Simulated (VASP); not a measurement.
# SrMg (P4mm) in VASP: a series of runs, part 2 of 2

VASP 6.6.1.

## 4. Single point, r2SCAN

Contents of POSCAR:

```
SrMg
1.0
    3.9000000000      0.0000000000      0.0000000000
    0.0000000000      3.9000000000      0.0000000000
    0.0000000000      0.0000000000      3.9000000000
Sr Mg
1 1
Direct
    0.6282051282      0.5000000000      0.5000000000
    0.0000000000      0.0000000000      0.0000000000
```

Contents of INCAR.step1:

```
SYSTEM = SrMg
  PREC = Accurate
  ENCUT = 520
  ISMEAR = 0
  SIGMA = 0.15
  LREAL = .FALSE.
  LASPH = .TRUE.
  NELM = 80
  NBANDS = 13
  GGA = PE
  ALGO = Normal
  EDIFF = 1E-4
  LWAVE = .TRUE.
  LCHARG = .FALSE.
```

Contents of INCAR.step2:

```
SYSTEM = SrMg
  PREC = Accurate
  ENCUT = 520
  EDIFF = 1E-6
  ISMEAR = 0
  SIGMA = 0.15
  LREAL = .FALSE.
  LASPH = .TRUE.
  NELM = 80
  ALGO = Normal
  ISIF = 2
  LWAVE = .FALSE.
  LCHARG = .TRUE.
  METAGGA = R2SCAN
  LMIXTAU = .TRUE.
  LELF = .TRUE.
  LVHAR = .TRUE.
  NBANDS = 13
  ISTART = 1
```

Contents of KPOINTS:

```
regular mesh
0
G
  12 12 12
  0 0 0
```

Launch:

```sh
$ cat potpaw_PBE.64/Sr_sv/POTCAR potpaw_PBE.64/Mg/POTCAR > POTCAR
$ cp INCAR.step1 INCAR
$ mpirun -np 1 vasp_std > vasp.out
$ cp INCAR.step2 INCAR
$ mpirun -np 1 vasp_std > vasp.out
```

Wall time 3.6 min (1 thread of Intel Xeon Platinum 8488C (Sapphire Rapids), shared host); peak memory 0.31 GiB.

It converged, with:

```yaml
Free_energy: -18.6723 eV
Pressure: 8.4 GPa
Largest_force: 1.625 eV/Å
Band_gap_on_the_k_mesh: zero (bands 6 and 7 overlap by 1.48 eV)
```

Forces on the atoms (eV/Å):
```
Sr  -1.625  0.000  0.000
Mg   1.625  0.000  0.000
```

Stress tensor (GPa, compression positive):
```
5.60 0.00 0.00
0.00 9.79 0.00
0.00 0.00 9.79
```

Levels at points of the mesh, in eV from the Fermi level:
| k point | band 4 | band 5 | band 6 | band 7 | band 8 | band 9 |
| --- | --- | --- | --- | --- | --- | --- |
| (0.00, 0.00, 0.00) | -18.29 | -5.47 | 0.70 | 0.74 | 4.57 | 4.57 |
| (0.50, 0.00, 0.00) | -18.27 | -3.02 | -2.28 | 1.73 | 2.71 | 2.71 |
| (0.00, 0.50, 0.00) | -18.26 | -2.76 | -2.45 | 1.88 | 2.43 | 2.80 |
| (0.50, 0.50, 0.00) | -18.25 | -2.38 | -0.11 | 0.11 | 0.90 | 3.27 |
| (0.00, 0.50, 0.50) | -18.24 | -2.55 | 0.14 | 0.14 | 0.85 | 3.79 |
| (0.50, 0.50, 0.50) | -18.49 | -1.04 | -0.78 | -0.78 | 1.59 | 4.04 |

Caveat: the cell differs from its parent crystal (all Sr atoms moved -0.500 Å, as atom 1 towards its neighbour atom 1 (Sr) at 3.900 Å); the cell stands under pressure; the PAW data sets were made with another functional, which shifts forces and pressure a little.

## 5. Single point, r2SCAN

Edit POSCAR of step 4 so:

```diff
@@ -8,3 +8,3 @@
 Direct
-    0.6282051282      0.5000000000      0.5000000000
+    0.4038461538      0.5000000000      0.5000000000
     0.0000000000      0.0000000000      0.0000000000
```

Contents of INCAR.step1:

```
SYSTEM = SrMg
  ALGO = Normal
  EDIFF = 1E-4
  ENCUT = 520
  GGA = PE
  ISMEAR = 0
  LASPH = .True.
  LCHARG = .False.
  LREAL = .False.
  LWAVE = .True.
  NBANDS = 13
  NELM = 80
  PREC = Accurate
  SIGMA = 0.15
```

Contents of INCAR.step2:

```
SYSTEM = SrMg
  ALGO = Normal
  EDIFF = 1E-6
  ENCUT = 520
  ISIF = 2
  ISMEAR = 0
  ISTART = 1
  LASPH = .True.
  LCHARG = .False.
  LMIXTAU = .True.
  LREAL = .False.
  LWAVE = .False.
  METAGGA = R2SCAN
  NBANDS = 13
  NELM = 80
  PREC = Accurate
  SIGMA = 0.15
```

Contents of KPOINTS:

```
k-points
0
Gamma
  12 12 12
  0 0 0
```

Potentials or basis: VASP PAW PBE potentials, release 64 (Sr_sv, Mg).

Launch:

```sh
$ cat potpaw_PBE.64/Sr_sv/POTCAR potpaw_PBE.64/Mg/POTCAR > POTCAR
$ cp INCAR.step1 INCAR
$ mpirun -np 1 vasp_std > vasp.out
$ cp INCAR.step2 INCAR
$ mpirun -np 1 vasp_std > vasp.out
```

OUTCAR:

```text
SYSTEM = SrMg
   EDIFF = 1E-6
   ENCUT = 520
   ISIF = 2
   ISMEAR = 0
   ISTART = 1
   LASPH = .True.
   LREAL = .False.
   METAGGA = R2SCAN
   NELM = 80
   PREC = Accurate

 ion  position               nearest neighbor table
   1  0.404  0.500  0.500-   2 3.18   2 3.18   2 3.18   2 3.18   2 3.61   2 3.61   2 3.61   2 3.61

   2  0.000  0.000  0.000-   1 3.18   1 3.18   1 3.18   1 3.18   1 3.61   1 3.61   1 3.61   1 3.61

  LATTYP: Found a simple cubic cell.
 ALAT       =     3.9000000000

[... 575 lines left out ...]

  FORCE on cell =-STRESS in cart. coord.  units (eV):
  Direction    XX          YY          ZZ          XY          YZ          ZX
  --------------------------------------------------------------------------------------
  -------------------------------------------------------------------------------------
  Total        2.2506312      3.1249965      3.1249965     -0.0000000      0.0000000      0.0000000
  in kB       60.7884540     84.4046356     84.4046356     -0.0000000      0.0000000      0.0000000
  external PRESSURE =      76.5325750 kB  Pullay stress =       0.0000000 kB

 VOLUME and BASIS-vectors are now :
 -----------------------------------------------------------------------------
  energy-cutoff  :      520.00
  volume of cell :       59.32
      direct lattice vectors                 reciprocal lattice vectors
     3.900000000  0.000000000  0.000000000     0.256410256  0.000000000  0.000000000
     0.000000000  3.900000000  0.000000000     0.000000000  0.256410256  0.000000000
     0.000000000  0.000000000  3.900000000     0.000000000  0.000000000  0.256410256

 POSITION                                       TOTAL-FORCE (eV/Angst)
 -----------------------------------------------------------------------------------
      1.57500      1.95000      1.95000         1.268136     -0.000000     -0.000000
      0.00000      0.00000      0.00000        -1.268136      0.000000      0.000000
 -----------------------------------------------------------------------------------
    total drift:                               -0.000529     -0.000000      0.000000

  FREE ENERGIE OF THE ION-ELECTRON SYSTEM (eV)
  ---------------------------------------------------
  free  energy   TOTEN  =       -18.8535687725 eV

  energy  without entropy=      -18.8370602054  energy(sigma->0) =      -18.84531449
```

OUTCAR.step1:

```text
SYSTEM = SrMg
   EDIFF = 1E-4
   ENCUT = 520
   GGA = PE
   ISMEAR = 0
   LASPH = .True.
   LREAL = .False.
[... 606 lines left out ...]
      1.57500      1.95000      1.95000         1.175731      0.000000      0.000000
      0.00000      0.00000      0.00000        -1.175731     -0.000000     -0.000000
 -----------------------------------------------------------------------------------
    total drift:                               -0.002024     -0.000000      0.000000

  FREE ENERGIE OF THE ION-ELECTRON SYSTEM (eV)
  ---------------------------------------------------
  free  energy   TOTEN  =        -2.8068037762 eV

  energy  without entropy=       -2.7895250338  energy(sigma->0) =       -2.79816441
```

Wall time 3.6 min (1 thread of Intel Xeon Platinum 8488C (Sapphire Rapids), shared host); peak memory 0.31 GiB.

What came out:

```
Free energy            : -18.8536 eV
Pressure               : 7.7 GPa
Largest force          : 1.268 eV/Å
Band gap on the k mesh : zero (bands 6 and 7 overlap by 1.59 eV)
```

Forces in eV/Å, atoms in the order of the input:
```
Sr   1.268  0.000  0.000
Mg  -1.268  0.000  0.000
```

Levels at points of the mesh, in eV from the Fermi level:
```csv
k point,band 4,band 5,band 6,band 7,band 8,band 9
"(0.00, 0.00, 0.00)",-18.27,-5.48,0.77,0.78,4.62,4.62
"(0.50, 0.00, 0.00)",-18.25,-2.94,-2.36,1.86,2.68,2.68
"(0.00, 0.50, 0.00)",-18.24,-2.78,-2.47,1.94,2.53,2.74
"(0.50, 0.50, 0.00)",-18.22,-2.42,-0.02,0.11,0.82,3.42
"(0.00, 0.50, 0.50)",-18.21,-2.52,0.13,0.13,0.78,3.73
"(0.50, 0.50, 0.50)",-18.48,-0.97,-0.82,-0.82,1.56,4.10
```

Caveat: the cell differs from its parent crystal (all Sr atoms moved +0.375 Å, as atom 1 towards its neighbour atom 1 (Sr) at 3.900 Å); the cell stands under pressure; the PAW data sets were made with another functional, which shifts forces and pressure a little.

## 6. Single point, r2SCAN

Edit POSCAR of step 5 so:

```diff
@@ -8,3 +8,3 @@
 Direct
-    0.4038461538      0.5000000000      0.5000000000
+    0.5641025641      0.5000000000      0.5000000000
     0.0000000000      0.0000000000      0.0000000000
```

Contents of INCAR.step1:

```
SYSTEM = SrMg
  PREC = Accurate
  ENCUT = 520
  ISMEAR = 0
  SIGMA = 0.15
  LREAL = .FALSE.
  LASPH = .TRUE.
  NELM = 60
  NBANDS = 13
  GGA = PE
  ALGO = Normal
  EDIFF = 1E-4
  LWAVE = .TRUE.
  LCHARG = .FALSE.
```

Contents of INCAR.step2:

```
SYSTEM = SrMg
  PREC = Accurate
  ENCUT = 520
  EDIFF = 1E-7
  ISMEAR = 0
  SIGMA = 0.15
  LREAL = .FALSE.
  LASPH = .TRUE.
  NELM = 60
  ALGO = Normal
  ISIF = 2
  LWAVE = .FALSE.
  LCHARG = .FALSE.
  METAGGA = R2SCAN
  LMIXTAU = .TRUE.
  NBANDS = 13
  ISTART = 1
```

Contents of KPOINTS:

```
Automatic mesh
0
G
  12 12 12
  0 0 0
```

Potentials or basis: VASP PAW PBE potentials, release 64 (Sr_sv, Mg).

Launch:

```sh
$ cat potpaw_PBE.64/Sr_sv/POTCAR potpaw_PBE.64/Mg/POTCAR > POTCAR
$ cp INCAR.step1 INCAR
$ mpirun -np 1 vasp_std > vasp.out
$ cp INCAR.step2 INCAR
$ mpirun -np 1 vasp_std > vasp.out
```

Run time: 4.4 min. Hardware: 1 thread of Intel Xeon Platinum 8488C (Sapphire Rapids), shared host; peak memory 0.31 GiB.

The run converged. Its results:

```
Free energy            : -18.9875 eV
Pressure               : 7.1 GPa
Largest force          : 0.869 eV/Å
Band gap on the k mesh : zero (bands 6 and 7 overlap by 1.67 eV)
```

Forces on the atoms (eV/Å):
```
Sr  -0.869  0.000  0.000
Mg   0.869  0.000  0.000
```

Stress tensor (GPa, compression positive):
```
6.39 0.00 0.00
0.00 7.44 0.00
0.00 0.00 7.44
```

Levels at points of the mesh, in eV from the Fermi level:
| k point | band 2 | band 3 | band 4 | band 5 | band 6 | band 7 | band 8 | band 9 | band 10 | band 11 |
| --- | --- | --- | --- | --- | --- | --- | --- | --- | --- | --- |
| (0.00, 0.00, 0.00) | -18.26 | -18.26 | -18.26 | -5.49 | 0.82 | 0.82 | 4.68 | 4.68 | 4.84 | 5.55 |
| (0.50, 0.00, 0.00) | -18.56 | -18.23 | -18.23 | -2.87 | -2.43 | 1.95 | 2.67 | 2.67 | 5.63 | 5.99 |
| (0.00, 0.50, 0.00) | -18.57 | -18.23 | -18.23 | -2.79 | -2.49 | 1.99 | 2.60 | 2.70 | 5.49 | 6.01 |
| (0.50, 0.50, 0.00) | -18.51 | -18.51 | -18.20 | -2.45 | 0.05 | 0.12 | 0.75 | 3.53 | 3.64 | 7.24 |
| (0.00, 0.50, 0.50) | -18.51 | -18.51 | -18.20 | -2.50 | 0.12 | 0.12 | 0.73 | 3.68 | 3.68 | 6.99 |
| (0.50, 0.50, 0.50) | -18.47 | -18.47 | -18.46 | -0.92 | -0.85 | -0.85 | 1.53 | 4.14 | 4.14 | 4.22 |

Caveat: the cell differs from its parent crystal (all Sr atoms moved -0.250 Å, as atom 1 towards its neighbour atom 1 (Sr) at 3.900 Å); the cell stands under pressure; the PAW data sets were made with another functional, which shifts forces and pressure a little.

## 7. Summary

```tsv
cell	gap on the mesh (eV)	pressure (GPa)	largest force (eV/Å)
as given, atomic positions A	none	7.4	1.07
as given, atomic positions B	none	6.9	0.66
as given, atomic positions C	none	8.4	1.62
as given, atomic positions D	none	7.7	1.27
as given, atomic positions E	none	7.1	0.87
```

Alike in all rows: task single point; level r2SCAN; potentials or basis VASP PAW PBE potentials, release 64 (Sr_sv, Mg); no spin polarisation; k mesh 12 × 12 × 12; cutoff (eV) 520; smearing gaussian 0.15 eV.

Caveats: the cell stands under pressure; the PAW data sets were made with another functional, which shifts forces and pressure a little.

Total energies depend on the potentials used, so only differences within one code and one set of settings carry meaning.
